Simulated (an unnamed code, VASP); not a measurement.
## Cross-check of PtS2 between VASP and the unnamed code

Aim: how closely do two programs agree when they are given the same cell, functional and k mesh? The cell is taken from a series of VASP runs on this material, whose earlier steps may have relaxed, scaled or displaced it; both programs get it as it stands.

Main program and level: unnamed code; plane waves, with VASP 6.6.1 beside it; band structure at PBE, band structure at r2SCAN and band structure at r2SCAN, spin-orbit coupling.

### 1. Starting point

The structure is trigonal, space group P-3m1 (No. 164). The conventional cell has a = 3.543 Å, b = 3.543 Å, c = 5.039 Å, α = 90.00°, β = 90.00°, γ = 120.00°. Pt has 6 S at 2.37 Å nearest. S has 3 Pt at 2.37 Å nearest. Farther neighbours and most contacts between anions are not listed.

### 2. VASP: band structure, PBE

The same path points are solved in both programs, so levels can be compared one by one.

Lines of VASP's logs that name or quote its potential files are left out.

INCAR

```
SYSTEM = PtS2
PREC = Accurate
ENCUT = 350
EDIFF = 1E-06
NELM = 100
ISMEAR = 0
SIGMA = 0.03
LREAL = .FALSE.
ALGO = Normal
GGA = PE
NBANDS = 24
LASPH = .TRUE.
LORBIT = 11
LWAVE = .FALSE.
LCHARG = .FALSE.
KPAR = 4
```

POSCAR

```
PtS2
1.0
    3.5432000000      0.0000000000      0.0000000000
   -1.7716000000      3.0685012107      0.0000000000
    0.0000000000      0.0000000000      5.0388000000
Pt S
1 2
Direct
    0.0000000000      0.0000000000      0.0000000000
    0.6666666667      0.3333333333      0.7611866065
    0.3333333333      0.6666666667      0.2388133935
```

KPOINTS

```
Automatic mesh
0
Gamma
9 9 4
0 0 0
```

KPOINTS_OPT

```
Line mode
10
Line-mode
Reciprocal
  0.00000000   0.00000000   0.00000000 GAMMA
  0.50000000   0.00000000   0.00000000 M

  0.50000000   0.00000000   0.00000000 M
  0.33333333   0.33333333   0.00000000 K

  0.33333333   0.33333333   0.00000000 K
  0.00000000   0.00000000   0.00000000 GAMMA

  0.00000000   0.00000000   0.00000000 GAMMA
  0.00000000   0.00000000   0.50000000 A

  0.00000000   0.00000000   0.50000000 A
  0.50000000   0.00000000   0.50000000 L

  0.50000000   0.00000000   0.50000000 L
  0.33333333   0.33333333   0.50000000 H

  0.33333333   0.33333333   0.50000000 H
  0.00000000   0.00000000   0.50000000 A

  0.50000000   0.00000000   0.50000000 L
  0.50000000   0.00000000   0.00000000 M

  0.33333333   0.33333333   0.00000000 K
  0.33333333   0.33333333   0.50000000 H
```

Potentials, in the order of the species: Pt and S (PBE family, release 64).

Command:

```bash
$ mpirun -np 4 vasp_std
```

Numbers of over 12 decimals in the logs are rounded to 6 here.

Output:

```text
[banner, memory and clock lines left out]
running    4 mpi-ranks, on    1 nodes
 distrk:  each k-point on    1 cores,    4 groups
 distr:  one band on    1 cores,    1 groups

 POSCAR found type information on POSCAR PtS
 POSCAR found :  2 types and       3 ions
 LDA part: xc-table for (Slater+PW92), standard interpolation
 POSCAR, INCAR and KPOINTS ok, starting setup
 FFT: planning ... GRIDC
 FFT: planning ... GRID_SOFT
 FFT: planning ... GRID
 WAVECAR not read
 entering main loop
       N       E                     dE             d eps       ncg     rms          rms(c)
DAV:   1     0.779594201677E+02    0.77959E+02   -0.78334E+03  2184   0.583E+02
DAV:   2    -0.134064517885E+02   -0.91366E+02   -0.87153E+02  2584   0.156E+02
DAV:   3    -0.166895586377E+02   -0.32831E+01   -0.32673E+01  2592   0.285E+01
DAV:   4    -0.167182571131E+02   -0.28698E-01   -0.28695E-01  2464   0.303E+00
DAV:   5    -0.167186951691E+02   -0.43806E-03   -0.43805E-03  2688   0.366E-01    0.187E+01
DAV:   6    -0.156203060288E+02    0.10984E+01   -0.39821E+00  2200   0.181E+01    0.120E+01
DAV:   7    -0.153841234346E+02    0.23618E+00   -0.83359E-01  2120   0.780E+00    0.606E+00
DAV:   8    -0.153633529728E+02    0.20770E-01   -0.42114E-02  2672   0.137E+00    0.102E+00
DAV:   9    -0.153622938329E+02    0.10591E-02   -0.40918E-03  2416   0.502E-01    0.167E-01
DAV:  10    -0.153624801241E+02   -0.18629E-03   -0.60621E-04  2688   0.128E-01    0.888E-02
DAV:  11    -0.153625218358E+02   -0.41712E-04   -0.40473E-05  2456   0.431E-02    0.307E-02
DAV:  12    -0.153625293831E+02   -0.75473E-05   -0.10338E-05  2632   0.206E-02    0.972E-03
DAV:  13    -0.153625304815E+02   -0.10984E-05   -0.72627E-07  2160   0.519E-03    0.324E-03
DAV:  14    -0.153625306791E+02   -0.19754E-06   -0.25468E-07  1912   0.277E-03
   1 F= -.15362531E+02 E0= -.15362531E+02  d E =-.296140E-12
 Start KPOINTS_OPT (optional k-point list driver)
k-point batch [1-43\90]
       N       E                     dE             ncg
DAV:   1     0.519770881732E+04   -0.95779E+04     2128
DAV:   2     0.120253886296E+04   -0.39952E+04     2640
DAV:   3     0.105902226505E+04   -0.14352E+03     2608
DAV:   4     0.105759084836E+04   -0.14314E+01     2456
DAV:   5     0.105756316442E+04   -0.27684E-01     2648
DAV:   6     0.105756243975E+04   -0.72467E-03     2496
DAV:   7     0.105756241892E+04   -0.20831E-04     2672
DAV:   8     0.105756241839E+04   -0.52979E-06     1944
[...]
k-point batch [87-90\90]
       N       E                     dE             ncg
DAV:   1     0.245260304585E+05   -0.21881E+04      208
DAV:   2     0.241768742295E+05   -0.34916E+03      248
DAV:   3     0.241651345764E+05   -0.11740E+02      224
DAV:   4     0.241650168139E+05   -0.11776E+00      248
DAV:   5     0.241650145006E+05   -0.23133E-02      240
DAV:   6     0.241650144398E+05   -0.60750E-04      248
DAV:   7     0.241650144380E+05   -0.17974E-05      248
DAV:   8     0.241650144380E+05   -0.46686E-07      184
```

Hardware: 4 MPI ranks of AMD EPYC 7R43 (Zen 3), shared host.

OUTCAR, selected parts (step 2):

```text
ion  position               nearest neighbor table
   1  0.000  0.000  0.000-   2 2.37   3 2.37   2 2.37   3 2.37   2 2.37   3 2.37
   2  0.667  0.333  0.761-   1 2.37   1 2.37   1 2.37
   3  0.333  0.667  0.239-   1 2.37   1 2.37   1 2.37

  LATTYP: Found a hexagonal cell.
 ALAT       =     3.5432000000
 C/A-ratio  =     1.4221043125

 Subroutine GETGRP returns: Found 12 space group operations
 (whereof 12 operations were pure point group operations)

The static configuration has the point symmetry D_3d.

 Found     43 irreducible k-points:

   k-points           NKPTS =     43   k-points in BZ     NKDIM =     43   number of bands    NBANDS=     24

   dimension x,y,z NGX =    24 NGY =   24 NGZ =   32
   dimension x,y,z NGXF=    48 NGYF=   48 NGZF=   64

   ENCUT  =  350.0 eV  25.72 Ry    5.07 a.u.   5.40  5.40  7.69*2*pi/ulx,y,z

   NELECT =      22.0000    total number of electrons

 k-points in reciprocal lattice and weights: Automatic mesh
   0.00000000  0.00000000  0.00000000       0.003
   0.11111111 -0.00000000  0.00000000       0.019
   0.22222222  0.00000000  0.00000000       0.019
   0.33333333  0.00000000  0.00000000       0.019
   0.44444444  0.00000000  0.00000000       0.019
   0.11111111  0.11111111  0.00000000       0.019
   0.22222222  0.11111111  0.00000000       0.037
   0.33333333  0.11111111  0.00000000       0.037
   0.44444444  0.11111111  0.00000000       0.019
[...]
0.33333333  0.22222222  0.50000000       0.037
   0.33333333  0.33333333  0.50000000       0.006

 average (electrostatic) potential at core
       1 -68.3573       2 -85.3527       3 -85.3527

 E-fermi :   6.8903

 k-point     1 :       0.0000    0.0000    0.0000
  band No.  band energies     occupation
    ...
      7       2.9166      2.00000
      8       4.7723      2.00000
      9       5.6654      2.00000
     10       5.6654      2.00000
     11       6.7595      2.00000
     12       8.9130      0.00000
     13       8.9130      0.00000
     14      11.4326      0.00000
     15      12.3235      0.00000
     16      14.7673      0.00000
    ...

 k-point     2 :       0.1111   -0.0000    0.0000
  band No.  band energies     occupation
    ...
      7       2.7971      2.00000
      8       4.3867      2.00000
      9       5.5546      2.00000
     10       5.6661      2.00000
     11       6.7029      2.00000
     12       8.4610      0.00000
     13       8.8330      0.00000
     14      12.2155      0.00000
     15      12.9243      0.00000
     16      14.4590      0.00000
    ...

 k-point     3 :       0.2222    0.0000    0.0000
  band No.  band energies     occupation
    ...
      7       2.6148      2.00000
      8       3.8001      2.00000
      9       5.3014      2.00000
     10       5.4290      2.00000
     11       6.0833      2.00000
     12       8.3220      0.00000
     13       8.8605      0.00000
     14      12.5166      0.00000
     15      13.9879      0.00000
     16      15.0621      0.00000
    ...

  Total        2.2119466      2.2119466      1.6564472      0.0000000     -0.0000000     -0.0000000
  in kB       64.6898487     64.6898487     48.4439003      0.0000000     -0.0000000     -0.0000000
  external PRESSURE =      59.2745326 kB  Pullay stress =       0.0000000 kB

  energy-cutoff  :      350.00
  volume of cell :       54.78
      direct lattice vectors                 reciprocal lattice vectors
     3.543200000  0.000000000  0.000000000     0.282230752  0.162946001  0.000000000
    -1.771600000  3.068501211  0.000000000     0.000000000  0.325892001  0.000000000
     0.000000000  0.000000000  5.038800000     0.000000000  0.000000000  0.198459951

 POSITION                                       TOTAL-FORCE (eV/Angst)
 -----------------------------------------------------------------------------------
      0.00000      0.00000      0.00000         0.000000      0.000000      0.000000
      1.77160      1.02283      3.83547        -0.000000      0.000000     -0.364799
     -0.00000      2.04567      1.20333         0.000000     -0.000000      0.364799
 -----------------------------------------------------------------------------------
    total drift:                               -0.000000     -0.000000     -0.000000

  FREE ENERGIE OF THE ION-ELECTRON SYSTEM (eV)
  ---------------------------------------------------
  free  energy   TOTEN  =       -15.3625306791 eV

  energy  without entropy=      -15.3625306791  energy(sigma->0) =      -15.36253068

 total charge
# of ion       s       p       d       tot
------------------------------------------
    1        0.709   0.815   7.994   9.517
    2        1.362   2.285   0.000   3.647
    3        1.362   2.285   0.000   3.647
--------------------------------------------------
tot          3.433   5.384   7.994  16.811

[... 3 further parts left out ...]
```

The run ends at a pressure of 5.93 GPa, with forces up to 0.36 eV/Å.

### 3. The unnamed code: band structure, PBE

The unnamed code runs on its default PAW (the set named soft_2) files.

The same cell, functional, mesh and smearing now go to the unnamed code, which takes its cutoff from its data sets.

input.yaml

```yaml
crystal:
  lattice:
    - [3.5432, 0.0, 0.0]
    - [-1.7716, 3.0685012107, 0.0]
    - [0.0, 0.0, 5.0388]
  atoms:
    - { symbol: Pt, position: [0.0, 0.0, 0.0] }
    - { symbol: S, position: [0.6666666667, 0.3333333333, 0.7611866065] }
    - { symbol: S, position: [0.3333333333, 0.6666666667, 0.2388133935] }
hamiltonian:
  xc: pbe
  pseudopotentials: { kind: paw }
kpoints:
  mp_grid: { grid: [9, 9, 4] }
  band_path:
    path:
      - [0.0, 0.0, 0.0]
      - [0.16667, 0.0, 0.0]
      - [0.33333, 0.0, 0.0]
      - [0.5, 0.0, 0.0]
      - [0.46296, 0.07407, 0.0]
      - [0.40741, 0.18519, 0.0]
      - [0.35185, 0.2963, 0.0]
      - [0.2963, 0.2963, 0.0]
      - [0.18519, 0.18519, 0.0]
      - [0.07407, 0.07407, 0.0]
      - [0.0, 0.0, 0.0]
      - [0.0, 0.0, 0.16667]
      - [0.0, 0.0, 0.33333]
      - [0.0, 0.0, 0.5]
      - [0.11111, 0.0, 0.5]
      - [0.33333, 0.0, 0.5]
      - [0.5, 0.0, 0.5]
      - [0.46296, 0.07407, 0.5]
      - [0.40741, 0.18519, 0.5]
      - [0.35185, 0.2963, 0.5]
      - [0.2963, 0.2963, 0.5]
      - [0.18519, 0.18519, 0.5]
      - [0.07407, 0.07407, 0.5]
      - [0.5, 0.0, 0.5]
      - [0.5, 0.0, 0.33333]
      - [0.5, 0.0, 0.16667]
      - [0.5, 0.0, 0.0]
      - [0.33333, 0.33333, 0.11111]
      - [0.33333, 0.33333, 0.27778]
      - [0.33333, 0.33333, 0.5]
    npoints: 1
scf:
  occupations: { method: gaussian, width: 0.03 }
  n_extra_bands: 7
output:
  forces: true
  stress: true
  eigenvalues: true
```

Command:

```bash
$ dft run input.yaml --threads 2 --pin off --max-ram 4608MiB --backend cpu --events-out ev --progress --plain --runs-dir out
```

Output:

```text
scf.n_extra_bands = 7 over 15 filled bands (N_el = 30.0): the run solves 22 bands
Engine: dft, aarch64-unknown-linux-gnu
Pseudopotentials: kind: paw
Pseudopotential: Pt, paw, valence charge 18, recommended cutoff 420 eV (normal), Pt.paw
Pseudopotential: S, paw, valence charge 6, recommended cutoff 420 eV (normal), S.paw
Functional definition: PBE
  parameter kappa = 0.804
  parameter beta = 0.066725
  exchange = pbe_x(kappa = kappa, mu = beta*pi^2/3)
  correlation = pbe_c(beta = beta)
Crystal: 3 atoms, lattice volume = 54.783 Å³
Basis set: ecut = 420 eV, 1043 PW (Γ), exchange–correlation on 48×48×72 points (8 copies of the dense FFT grid, shifted against one another)
Bands: 22, of which v1, the nominal top of the filled ones, is band 15 counted from 1 (14 counted from 0)
Symmetry: 12 space group operations
Space group: P-3m1 (ITA 164), of the structure as read, at distance tolerance 3.8e-5 Å
k-points: 43 of 324
Non-local potential: Pt, projectors of the file, l = 0: 3, l = 1: 2, l = 2: 2, l = 3: 1
Non-local potential: S, projectors of the file, l = 0: 2, l = 1: 2, l = 2: 2
PAW form: soft (Blöchl's): semilocal exchange-correlation on the pseudo side does not see the compensation charge
PAW one-centre angular grid: Pt, 590 points (default); XC on 64 Gauss nodes
PAW one-centre angular grid: S, 110 points (default); XC on 64 Gauss nodes
Initial density: superposition of atomic densities (neutral atoms: chi_scale 0, normalization atom), corrected by the library's trained network
Initial wavefunctions: pseudopotential atomic-orbital guess
Functional: x = pbe(κ = 0.804, μ = 0.219515), c = pbe(β = 0.066725)
SCF iter   1: F=—  HF=-14328.155511 eV  |F-HF|=—  |Δ(HF+E_count)|=         —  Δρ=3.20e-3  dr2=3.71e-3  ethr=1.77e-3  ⟨swp⟩=6.1  Hψ=4921  notcnv=0  defer=11
preconditioner: auto → Resta (q_TF=auto, 2.468 Å⁻¹)  ε∞=4.9  [insulator: Δε(μ)=0.830 eV  Ē_g=11.915 eV  σ=0.030 eV  W_gap=1.00  n_scr=20 (ndim 8)  ℏωp=23.5 eV  f_vac=0.015  D(μ)=0.00/eV (n_scr^D=0)  ε∞_Penn≈4.9]
SCF iter   2: F=—  HF=-14328.155856 eV  |F-HF|=—  |Δ(HF+E_count)|=   3.45e-4  Δρ=1.61e-3  dr2=1.31e-3  ethr=1.24e-5  ⟨swp⟩=2.1  Hψ=1911  notcnv=0  defer=64
SCF iter   3: F=—  HF=-14328.156097 eV  |F-HF|=—  |Δ(HF+E_count)|=   2.40e-4  Δρ=7.20e-4  dr2=3.82e-4  ethr=4.37e-6  ⟨swp⟩=2.0  Hψ=1379  notcnv=0  defer=64
SCF iter   4: F=—  HF=-14328.156042 eV  |F-HF|=—  |Δ(HF+E_count)|=   5.43e-5  Δρ=1.87e-4  dr2=1.50e-5  ethr=1.27e-6  ⟨swp⟩=2.7  Hψ=1250  notcnv=0  defer=64
SCF iter   5: F=—  HF=-14328.155951 eV  |F-HF|=—  |Δ(HF+E_count)|=   9.15e-5  Δρ=5.54e-5  dr2=2.59e-6  ethr=4.99e-8  ⟨swp⟩=2.0  Hψ=1260  notcnv=0  defer=64
SCF iter   6: F=—  HF=-14328.155952 eV  |F-HF|=—  |Δ(HF+E_count)|=   1.39e-6  Δρ=2.15e-5  dr2=3.61e-7  ethr=8.65e-9  ⟨swp⟩=2.0  Hψ=1252  notcnv=0  defer=64
SCF iter   7: F=-14328.155952 eV  HF=-14328.155952 eV  |F-HF|=5.46e-9  |Δ(HF+E_count)|=   1.41e-7  Δρ=3.34e-6  dr2=5.23e-9  ethr=3.33e-10  ⟨swp⟩=9.3  Hψ=4328  notcnv=0
SCF 1 converged in 7 iterations: F = -14328.155952 eV  dr2 = 5.23e-9
  greatest PAW one-centre occupation: 1.000 electrons in one spin orbital (limit 2), on the Pt atom at site 0 (counted from 0), in its partial waves of l = 0
NSCF: frozen V_eff on 30 k-points
SCF converged after 7 iterations
Free energy (F): -14328.155952 eV
Harris-Foulkes:  -14328.155952 eV  (|F-HF|=5.46e-9)
Internal energy: -14328.155952 eV  (E = F + TS)
E sigma→0 (E₀):  -14328.155952 eV
Fermi energy:    11.398614 eV
--- Per-component energies (eV) ---
  E_band       = -316.940734
  E_kinetic    = 852.286282
  E_local      = -3067.543184  (includes V_loc(G=0)·N_el)
  E_nonlocal   = 255.227205
  E_hartree    = 1209.886784
  E_xc         = -456.816503
  E_vxc        = -478.873825  (∫ρ·V_xc dr)
  E_paw        = -10653.975519  (= ΣΔE_a)
  E_vpaw       = -297.808372  (= ΣTr[D̂ρ^β])
  E_aug_tail   = 0.000192  (compensation charges beyond the density's cutoff)
  E_ewald      = -2467.221211
  E_smearing   = -0.000000  (= −TS)
  E_closure    = 0.000000  (closes the sum)
  Σ components = -14328.155952   (vs F -14328.155952, Δ=0.00e0)
--- Forces (eV/Å), atoms counted from 1 ---
  atom   1  Pt    -0.00000000     0.00000000     0.00000000
  atom   2  S      0.00000000    -0.00000000    -0.40709744
  atom   3  S     -0.00000000     0.00000000     0.40709744
  max |Σ_I F_I| component: 1.58e-30 eV/Å
--- Stress (GPa, compression-positive) ---
        7.211115       0.000000       0.000000
        0.000000       7.211115       0.000000
        0.000000       0.000000       5.348163
  P = ⅓ Tr σ = 6.5901 GPa (65.901 kbar)
--- Band table (eV; the first three rows and the last of 43) ---
  k-point 0: bands = [... 11 lower, 9.0092, 9.8930, 9.8930, 10.9930, 13.1482, 13.1482, 15.6408, 16.5424, ... 3 higher]
  k-point 1: bands = [... 11 lower, 8.8117, 9.7655, 9.7655, 10.3773, 13.4249, 13.4249, 15.9601, 17.4127, ... 3 higher]
  k-point 2: bands = [... 11 lower, 8.3472, 9.6476, 9.6476, 9.9437, 13.7155, 13.7155, 16.4948, 18.1613, ... 3 higher]
  k-point 42: bands = [... 11 lower, 7.2661, 7.5692, 9.0694, 9.0694, 13.1510, 13.1510, 18.0779, 18.8985, ... 3 higher]
```

Wall time 3.7 s (2 threads of Arm Neoverse N1, shared host); peak memory 0.33 GiB.

### 4. Differences

Known differences besides the potentials themselves: the data sets hold 30 valence electrons in the unnamed code (default PAW (the set named soft_2) files) and 22 in VASP; the cutoff is 420 eV in the unnamed code and 350 eV in VASP. Total energies have different zeros and are not compared.

Compared:

| quantity | unnamed code | VASP | difference |
| --- | --- | --- | --- |
| pressure (GPa) | 6.59 | 5.93 | +0.66 |
| gap over the path points (eV) | 0.807 | 0.808 | -0.001 |

Forces (eV/Å; atoms numbered as in POSCAR):

| atom | unnamed code x, y, z | VASP x, y, z |
| --- | --- | --- |
| Pt1 | 0.000, 0.000, 0.000 | 0.000, 0.000, 0.000 |
| S2 | 0.000, 0.000, -0.407 | 0.000, 0.000, -0.365 |
| S3 | 0.000, 0.000, 0.407 | 0.000, 0.000, 0.365 |

Levels at points of the path, from each program's valence-band top (eV; 4 filled, then empty):

| k (reciprocal lattice) | unnamed code | VASP |
| --- | --- | --- |
| 0.000 0.000 0.000 | -1.98 -1.10 -1.10 0.00 2.15 2.15 4.65 | -1.99 -1.09 -1.09 0.00 2.15 2.15 4.67 |
| 0.167 0.000 0.000 | -2.70 -1.31 -1.17 -0.28 1.54 2.05 5.81 | -2.70 -1.31 -1.16 -0.28 1.55 2.05 5.85 |
| 0.333 0.000 0.000 | -3.25 -2.06 -1.97 -1.51 1.61 2.37 5.36 | -3.24 -2.07 -1.96 -1.51 1.61 2.37 5.39 |
| 0.500 0.000 0.000 | -3.23 -3.15 -3.04 -2.43 1.56 2.65 5.47 | -3.23 -3.14 -3.04 -2.44 1.57 2.65 5.50 |
| 0.463 0.074 0.000 | -3.30 -3.08 -2.89 -1.98 1.50 2.37 5.47 | -3.30 -3.07 -2.89 -1.98 1.50 2.37 5.50 |
| 0.407 0.185 0.000 | -3.26 -3.05 -2.29 -1.26 1.19 1.45 5.37 | -3.25 -3.04 -2.29 -1.27 1.19 1.45 5.39 |
| 0.352 0.296 0.000 | -3.49 -2.74 -1.63 -1.26 0.85 0.88 5.24 | -3.48 -2.73 -1.63 -1.26 0.85 0.88 5.27 |
| 0.296 0.296 0.000 | -3.39 -2.78 -1.88 -1.06 0.81 1.07 5.27 | -3.38 -2.77 -1.88 -1.07 0.81 1.07 5.29 |
| 0.185 0.185 0.000 | -3.11 -2.30 -1.89 -0.36 1.10 1.99 5.88 | -3.11 -2.30 -1.89 -0.37 1.10 1.99 5.91 |
| 0.074 0.074 0.000 | -2.47 -1.24 -1.14 -0.07 1.70 1.96 5.65 | -2.48 -1.23 -1.13 -0.07 1.71 1.96 5.68 |

The forces differ by 20 meV/Å r.m.s., which is 11.6 % of the r.m.s. force of 0.17 eV/Å (both taken over all components). Among the levels compared at these points, filled levels agree within 18 meV and empty ones within 42 meV.

### 5. Other set-ups

Further runs change the set-up of one program: the unnamed code's method, potentials or start, or VASP's data sets, cutoff or form of LDA. The table gives the unnamed code less VASP for each quantity, since a change that brings one quantity closer may part another.

| run | r.m.s. force difference (meV/Å) | pressure (GPa) | gap over the path points (eV) |
| --- | --- | --- | --- |
| as above | 20 | 0.66 | -0.0014 |
| unnamed code's all-electron LAPW method | 20 | 0.68 | 0.0012 |
| unnamed code's larger PAW set (cutoff 900 eV) | 22 | 0.71 | 0.0022 |
| norm-conserving potentials (cutoff 1143 eV) | 23 | 0.71 | -1.0e-4 |

Wall times of the further runs, in the table's order: the unnamed code 39 s, the unnamed code 15 s and the unnamed code 15 s, on 2 threads of Arm Neoverse N1, shared host.

### 6. The unnamed code: band structure, r2SCAN

Levels along a path test the potential and the projectors away from the mesh points.

The cell is taken from a series of VASP runs on this material, whose earlier steps may have relaxed, scaled or displaced it; both programs get it as it stands.

input.yaml: that of step 3 with these lines changed.

```diff
@@ -10,3 +10,3 @@
 hamiltonian:
-  xc: pbe
+  xc: r2scan
   pseudopotentials: { kind: paw }
```

Output:

```text
[...]
Crystal: 3 atoms, lattice volume = 54.783 Å³
Basis set: ecut = 500 eV, 1411 PW (Γ), exchange–correlation on 108×108×160 points (64 copies of the dense FFT grid, shifted against one another)
Bands: 22, of which v1, the nominal top of the filled ones, is band 15 counted from 1 (14 counted from 0)
Symmetry: 12 space group operations
[...]
k-points: 43 of 324
[...]
k-point 0: bands = [... 11 lower, 8.6772, 9.6227, 9.6227, 10.7931, 13.0995, 13.0995, 15.8701, 16.9636, ... 3 higher]
  k-point 1: bands = [... 11 lower, 8.4949, 9.4918, 9.4918, 10.1770, 13.3855, 13.3855, 16.2022, 17.8093, ... 3 higher]
  k-point 2: bands = [... 11 lower, 8.0691, 9.3706, 9.3706, 9.7154, 13.6857, 13.6857, 16.7527, 18.5230, ... 3 higher]
  k-point 42: bands = [... 11 lower, 6.9244, 7.1374, 8.7191, 8.7191, 13.1126, 13.1126, 18.3374, 19.1849, ... 3 higher]
[key lines of the parts left out:]
SCF converged after 6 iterations
Free energy (F): -14349.726330 eV
Fermi energy:    11.271366 eV
P = ⅓ Tr σ = 4.2640 GPa (42.640 kbar)
```

Run time: 8.7 s. Hardware: 2 threads; peak memory 0.47 GiB.

[end of part 1 of 2]

[Lines on the potential files, build, host, timing and source positions are cut from VASP's logs without a mark.]

[Logs are printed without paths, hosts, clocks, repeated set-up lines and the standing remarks that a program may print on its own settings, such as how far it seeks lower states.]

[Hosts, paths, dates, database ids (printed as entryN), source tags and the programs' standing remarks are cut or masked in the printed files.]
